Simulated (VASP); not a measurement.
# Lu3Al (Pm-3m) in VASP: single point with LDA

Aim: the single point of Lu3Al with LDA.

Everything below comes from runs of VASP 6.6.1. Logs are shortened: lines on timing, memory, paths and dates and some standing lists are left out, and cuts for length are marked.

### Step 1. The cell of the first run

Symmetry: Pm-3m, No. 221, cubic system. The conventional cell has a = 4.627 Å, b = 4.627 Å, c = 4.627 Å, α = 90.00°, β = 90.00°, γ = 90.00°. Lu (site symmetry 4/mmm) has 8 Lu at 3.27 Å and 4 Al at 3.27 Å within 4.3 Å. Within 4.3 Å of Al (site symmetry m-3m) lie 12 Lu at 3.27 Å.

### Step 2. Single point, LDA

Input file INCAR:

```
SYSTEM = Lu3Al
  PREC = Accurate
  ENCUT = 600
  EDIFF = 1E-6
  ISMEAR = 1
  SIGMA = 0.1
  LREAL = .False.
  LASPH = .True.
  NELM = 120
  ALGO = Normal
  ISIF = 2
  LWAVE = .False.
  LCHARG = .False.
  GGA = CA
  NBANDS = 47
  GGA_COMPAT = .False.
```

Input file KPOINTS:

```
Automatic mesh
0
Gamma
  5 5 5
  0 0 0
```

Input file POSCAR:

```
Lu3Al
1.0
    4.6265500000      0.0000000000      0.0000000000
    0.0000000000      4.6265500000      0.0000000000
    0.0000000000      0.0000000000      4.6265500000
Lu Al
3 1
Direct
    0.0000000000      0.5000000000      0.5000000000
    0.5000000000      0.0000000000      0.5000000000
    0.5000000000      0.5000000000      0.0000000000
    0.0000000000      0.0000000000      0.0000000000
```

Potentials or basis: VASP PAW PBE potentials, release 64 (Lu, Al).

On the command line:

```
cat potpaw_PBE.64/Lu/POTCAR potpaw_PBE.64/Al/POTCAR > POTCAR
mpirun -np 1 vasp_std > vasp.out
```

OUTCAR:

```text
SYSTEM = Lu3Al
   PREC = Accurate
   ENCUT = 600
   EDIFF = 1E-6
   ISMEAR = 1
   LREAL = .False.
   LASPH = .True.
   NELM = 120
   ISIF = 2
   GGA = CA

 ion  position               nearest neighbor table
   1  0.000  0.500  0.500-   2 3.27   3 3.27   4 3.27   3 3.27   4 3.27   2 3.27   4 3.27   4 3.27
                             2 3.27   3 3.27   3 3.27   2 3.27
   2  0.500  0.000  0.500-   1 3.27   3 3.27   4 3.27   3 3.27   4 3.27   1 3.27   3 3.27   3 3.27
                             1 3.27   4 3.27   4 3.27   1 3.27
   3  0.500  0.500  0.000-   1 3.27   2 3.27   4 3.27   1 3.27   2 3.27   2 3.27   4 3.27   2 3.27
                             1 3.27   4 3.27   1 3.27   4 3.27
   4  0.000  0.000  0.000-   1 3.27   2 3.27   3 3.27   1 3.27   2 3.27   1 3.27   3 3.27   1 3.27
                             2 3.27   3 3.27   2 3.27   3 3.27

  LATTYP: Found a simple cubic cell.
 ALAT       =     4.6265500000

  Lattice vectors:

 A1 = (   4.6265500000,   0.0000000000,   0.0000000000)
 A2 = (   0.0000000000,   4.6265500000,   0.0000000000)
 A3 = (   0.0000000000,   0.0000000000,   4.6265500000)

Analysis of symmetry for initial positions (statically):
=====================================================================
 Subroutine PRICEL returns:
 Original cell was already a primitive cell.

 Routine SETGRP: Setting up the symmetry group for a
 simple cubic supercell.

 Subroutine GETGRP returns: Found 48 space group operations
 (whereof 48 operations were pure point group operations)
 out of a pool of 48 trial point group operations.

The static configuration has the point symmetry O_h .

Analysis of symmetry for dynamics (positions and initial velocities):
=====================================================================
 Subroutine PRICEL returns:
 Original cell was already a primitive cell.

 Routine SETGRP: Setting up the symmetry group for a
 simple cubic supercell.

 Subroutine GETGRP returns: Found 48 space group operations
 (whereof 48 operations were pure point group operations)
 out of a pool of 48 trial point group operations.

The dynamic configuration has the point symmetry O_h .

 Subroutine INISYM returns: Found 48 space group operations
 (whereof 48 operations are pure point group operations),
 and found     1 'primitive' translations

----------------------------------------------------------------------------------------

                                     Primitive cell

  volume of cell :      99.0311

  direct lattice vectors                    reciprocal lattice vectors
     4.626550000  0.000000000  0.000000000     0.216143779  0.000000000  0.000000000
     0.000000000  4.626550000  0.000000000     0.000000000  0.216143779  0.000000000
     0.000000000  0.000000000  4.626550000     0.000000000  0.000000000  0.216143779

  length of vectors
     4.626550000  4.626550000  4.626550000     0.216143779  0.216143779  0.216143779

  position of ions in fractional coordinates (direct lattice)
     0.000000000  0.500000000  0.500000000
     0.500000000  0.000000000  0.500000000
     0.500000000  0.500000000  0.000000000
     0.000000000  0.000000000  0.000000000

  ion indices of the primitive-cell ions
   primitive index   ion index
                 1           1
                 2           2
                 3           3
                 4           4

----------------------------------------------------------------------------------------

 KPOINTS: Automatic mesh

Automatic generation of k-mesh.
 Grid dimensions read from file:
 generate k-points for:    5    5    5

 Generating k-lattice:

  Cartesian coordinates                     Fractional coordinates (reciprocal lattice)
     0.043228756  0.000000000  0.000000000     0.200000000  0.000000000  0.000000000
     0.000000000  0.043228756  0.000000000     0.000000000  0.200000000  0.000000000
     0.000000000  0.000000000  0.043228756     0.000000000  0.000000000  0.200000000

  Length of vectors
     0.043228756  0.043228756  0.043228756

  Shift w.r.t. Gamma in fractional coordinates (k-lattice)
     0.000000000  0.000000000  0.000000000

 Subroutine IBZKPT returns following result:
 ===========================================

 Found     10 irreducible k-points:

 Following reciprocal coordinates:
            Coordinates               Weight
  0.000000  0.000000  0.000000      1.000000
  0.200000  0.000000  0.000000      6.000000
  0.400000  0.000000  0.000000      6.000000
  0.200000  0.200000  0.000000     12.000000
  0.400000  0.200000  0.000000     24.000000
  0.400000  0.400000  0.000000     12.000000
  0.200000  0.200000  0.200000      8.000000
  0.400000  0.200000  0.200000     24.000000
  0.400000  0.400000  0.200000     24.000000
  0.400000  0.400000  0.400000      8.000000
   k-points           NKPTS =     10   k-points in BZ     NKDIM =     10   number of bands    NBANDS=     47
   number of dos      NEDOS =    301   number of ions     NIONS =      4
   total plane-waves  NPLWV =  64000
   dimension x,y,z NGX =    40 NGY =   40 NGZ =   40
   dimension x,y,z NGXF=    80 NGYF=   80 NGZF=   80
   ions per type =               3   1
   NGX,Y,Z   is equivalent  to a cutoff of  14.37, 14.37, 14.37 a.u.
   NGXF,Y,Z  is equivalent  to a cutoff of  28.75, 28.75, 28.75 a.u.
 SYSTEM =  Lu3Al
   PREC   = accura    normal or accurate (medium, high low for compatibility)
   ISTART =      0    job   : 0-new  1-cont  2-samecut
   ICHARG =      2    charge: 1-file 2-atom 10-const
   ISPIN  =      1    spin polarized calculation?
   LNONCOLLINEAR =      F non collinear calculations
   LSORBIT =      F    spin-orbit coupling
   LASPH  =      T    aspherical Exc in radial PAW
   ENCUT  =  600.0 eV  44.10 Ry    6.64 a.u.   9.24  9.24  9.24*2*pi/ulx,y,z
   NELM   =    120;   NELMIN=  2; NELMDL= -5     # of ELM steps
   EDIFF  = 0.1E-05   stopping-criterion for ELM
   LREAL  =      F    real-space projection
   EDIFFG = 0.1E-04   stopping-criterion for IOM
   NSW    =      0    number of steps for IOM
   IBRION =     -1    ionic relax: 0-MD 1-quasi-New 2-CG
   NFREE  =      0    steps in history (QN), initial steepest desc. (CG)
   ISIF   =      2    stress and relaxation
   ISYM   =      2    0-nonsym 1-usesym 2-fastsym
   POTIM  = 0.5000    time-step for ionic-motion
   TEBEG  =    0.0;   TEEND  =   0.0 temperature during run
   PSTRESS=    0.0 pullay stress
   NELECT =      78.0000    total number of electrons
   NUPDOWN=      -1.0000    fix difference up-down
   EMIN   =  10.00;   EMAX   =-10.00  energy-range for DOS
   EFERMI =   0.00;   METHOD = LEGACY
   ISMEAR =     1;   SIGMA  =   0.10  broadening in eV -4-tet -1-fermi 0-gaus
   EFERMI_NEDOS =   21; number of points for ismear=-14 and -15
   IALGO  =     38    algorithm
   IMIX   =      4    mixing-type and parameters
     AMIX     =   0.40;   BMIX     =  1.00
     AMIX_MAG =   1.60;   BMIX_MAG =  1.00
  volume/ion in A,a.u.               =      24.76       167.07
  Fermi-wavevector in a.u.,A,eV,Ry     =   1.511875  2.857029 31.099718  2.285765
  Thomas-Fermi vector in A             =   2.621874
   LORBIT       =      0    0 simple, 1 ext, 2 COOP (PROOUT), +10 PAW based schemes
   GGA     = CA    functional components
   LHFCALC =     F    Hartree Fock is set to
   AEXX    =    0.0000 exact exchange contribution
   IVDW    =     0    specifies the selected vdW correction
   LEPSILON=     F    determine dielectric tensor
   LRPA    =     F    only Hartree local field effects (RPA)
 non-spin polarized calculation
 Methfessel and Paxton  Order N= 1 SIGMA  =   0.10
  energy-cutoff  :      600.00
  volume of cell :       99.03
 maximum number of plane-waves:      3322
 NGX is ok and might be reduce to    40
   NGX = 19   NGY = 19   NGZ = 19

 number of electron      78.0000028 magnetization

 Free energy of the ion-electron system (eV)
  ---------------------------------------------------
  ext. energy  EPLUGINS =         0.00000000
  ---------------------------------------------------
  free energy    TOTEN  =       -20.48938182 eV

  energy without entropy =      -20.48014579  energy(sigma->0) =      -20.48630315

 E-fermi :   2.9965     XC(G=0): -11.1112

 val. band max:        2.9184973863   @ k =   0.2000   0.2000   0.2000
 cond. band min:       3.0068451676   @ k =   0.4000   0.2000   0.0000
 fundamental gap:      0.0883477813
 Fermi energy:         2.9965076807

 k-point     1 :       0.0000    0.0000    0.0000
  band No.  band energies     occupation
      1     -52.8810      2.00000
      2     -52.8172      2.00000
      3     -52.8172      2.00000
      4     -24.0205      2.00000
      5     -24.0205      2.00000
      6     -24.0205      2.00000
[... 39 lines left out ...]
     46       6.4801      0.00000
     47       7.4276      0.00000

 k-point     2 :       0.2000    0.0000    0.0000
  band No.  band energies     occupation
      1     -52.8756      2.00000
      2     -52.8225      2.00000
      3     -52.8172      2.00000
      4     -23.9908      2.00000
      5     -23.9908      2.00000
      6     -23.9733      2.00000
[... 39 lines left out ...]
     46       6.8326      0.00000
     47       7.1279      0.00000

 k-point     3 :       0.4000    0.0000    0.0000
  band No.  band energies     occupation
      1     -52.8632      2.00000
      2     -52.8350      2.00000
      3     -52.8171      2.00000
      4     -23.9296      2.00000
      5     -23.9296      2.00000
      6     -23.8439      2.00000
[... 39 lines left out ...]
     46       6.5878      0.00000
     47       6.5905      0.00000

 k-point     4 :       0.2000    0.2000    0.0000
  band No.  band energies     occupation
      1     -52.8707      2.00000
      2     -52.8245      2.00000
      3     -52.8201      2.00000
      4     -24.0109      2.00000
      5     -23.9600      2.00000
      6     -23.8932      2.00000
[... 239 lines left out ...]
     46       6.5173      0.00000
     47       6.7901      0.00000

 k-point     9 :       0.4000    0.4000    0.2000
  band No.  band energies     occupation
      1     -52.8469      2.00000
      2     -52.8363      2.00000
      3     -52.8317      2.00000
      4     -24.0925      2.00000
      5     -23.9326      2.00000
      6     -23.8480      2.00000
[... 39 lines left out ...]
     46       6.1783      0.00000
     47       6.4222      0.00000

 k-point    10 :       0.4000    0.4000    0.4000
  band No.  band energies     occupation
      1     -52.8423      2.00000
      2     -52.8362      2.00000
      3     -52.8362      2.00000
      4     -24.1882      2.00000
      5     -23.9349      2.00000
      6     -23.9303      2.00000
[... 39 lines left out ...]
     46       6.2293      0.00000
     47       6.2293      0.00000

------------------------ aborting loop because EDIFF is reached ----------------------------------------

  FORCE on cell =-STRESS in cart. coord.  units (eV):
  Direction    XX          YY          ZZ          XY          YZ          ZX
  --------------------------------------------------------------------------------------
  -------------------------------------------------------------------------------------
  Total       -2.7111427     -2.7111427     -2.7111427     -0.0000000      0.0000000      0.0000000
  in kB      -43.8622783    -43.8622783    -43.8622783     -0.0000000      0.0000000      0.0000000
  external PRESSURE =     -43.8622783 kB  Pullay stress =       0.0000000 kB

 VOLUME and BASIS-vectors are now :
 -----------------------------------------------------------------------------
  energy-cutoff  :      600.00
  volume of cell :       99.03
      direct lattice vectors                 reciprocal lattice vectors
     4.626550000  0.000000000  0.000000000     0.216143779  0.000000000  0.000000000
     0.000000000  4.626550000  0.000000000     0.000000000  0.216143779  0.000000000
     0.000000000  0.000000000  4.626550000     0.000000000  0.000000000  0.216143779

 POSITION                                       TOTAL-FORCE (eV/Angst)
 -----------------------------------------------------------------------------------
      0.00000      2.31327      2.31327         0.000000      0.000000      0.000000
      2.31327      0.00000      2.31327         0.000000      0.000000      0.000000
      2.31327      2.31327      0.00000         0.000000      0.000000      0.000000
      0.00000      0.00000      0.00000         0.000000      0.000000      0.000000
 -----------------------------------------------------------------------------------
    total drift:                               -0.000000     -0.000000     -0.000000

  FREE ENERGIE OF THE ION-ELECTRON SYSTEM (eV)
  ---------------------------------------------------
  free  energy   TOTEN  =       -20.4893818214 eV

  energy  without entropy=      -20.4801457941  energy(sigma->0) =      -20.48630315
```

Wall time 55 s (1 thread of Intel Xeon 8481C, shared host); peak memory 0.22 GiB.

What came out:

```
Free energy            : -20.4894 eV
Pressure               : -4.4 GPa
Band gap on the k mesh : zero (bands 39 and 40 overlap by 0.64 eV)
```

Caveat: the cell stands under tension; the PAW data sets were made with another functional, which shifts forces and pressure a little; spin-orbit coupling is left out, which moves the levels of the heavy elements.

The gap in the log of VASP goes by the Fermi energy; the results here count the filled bands.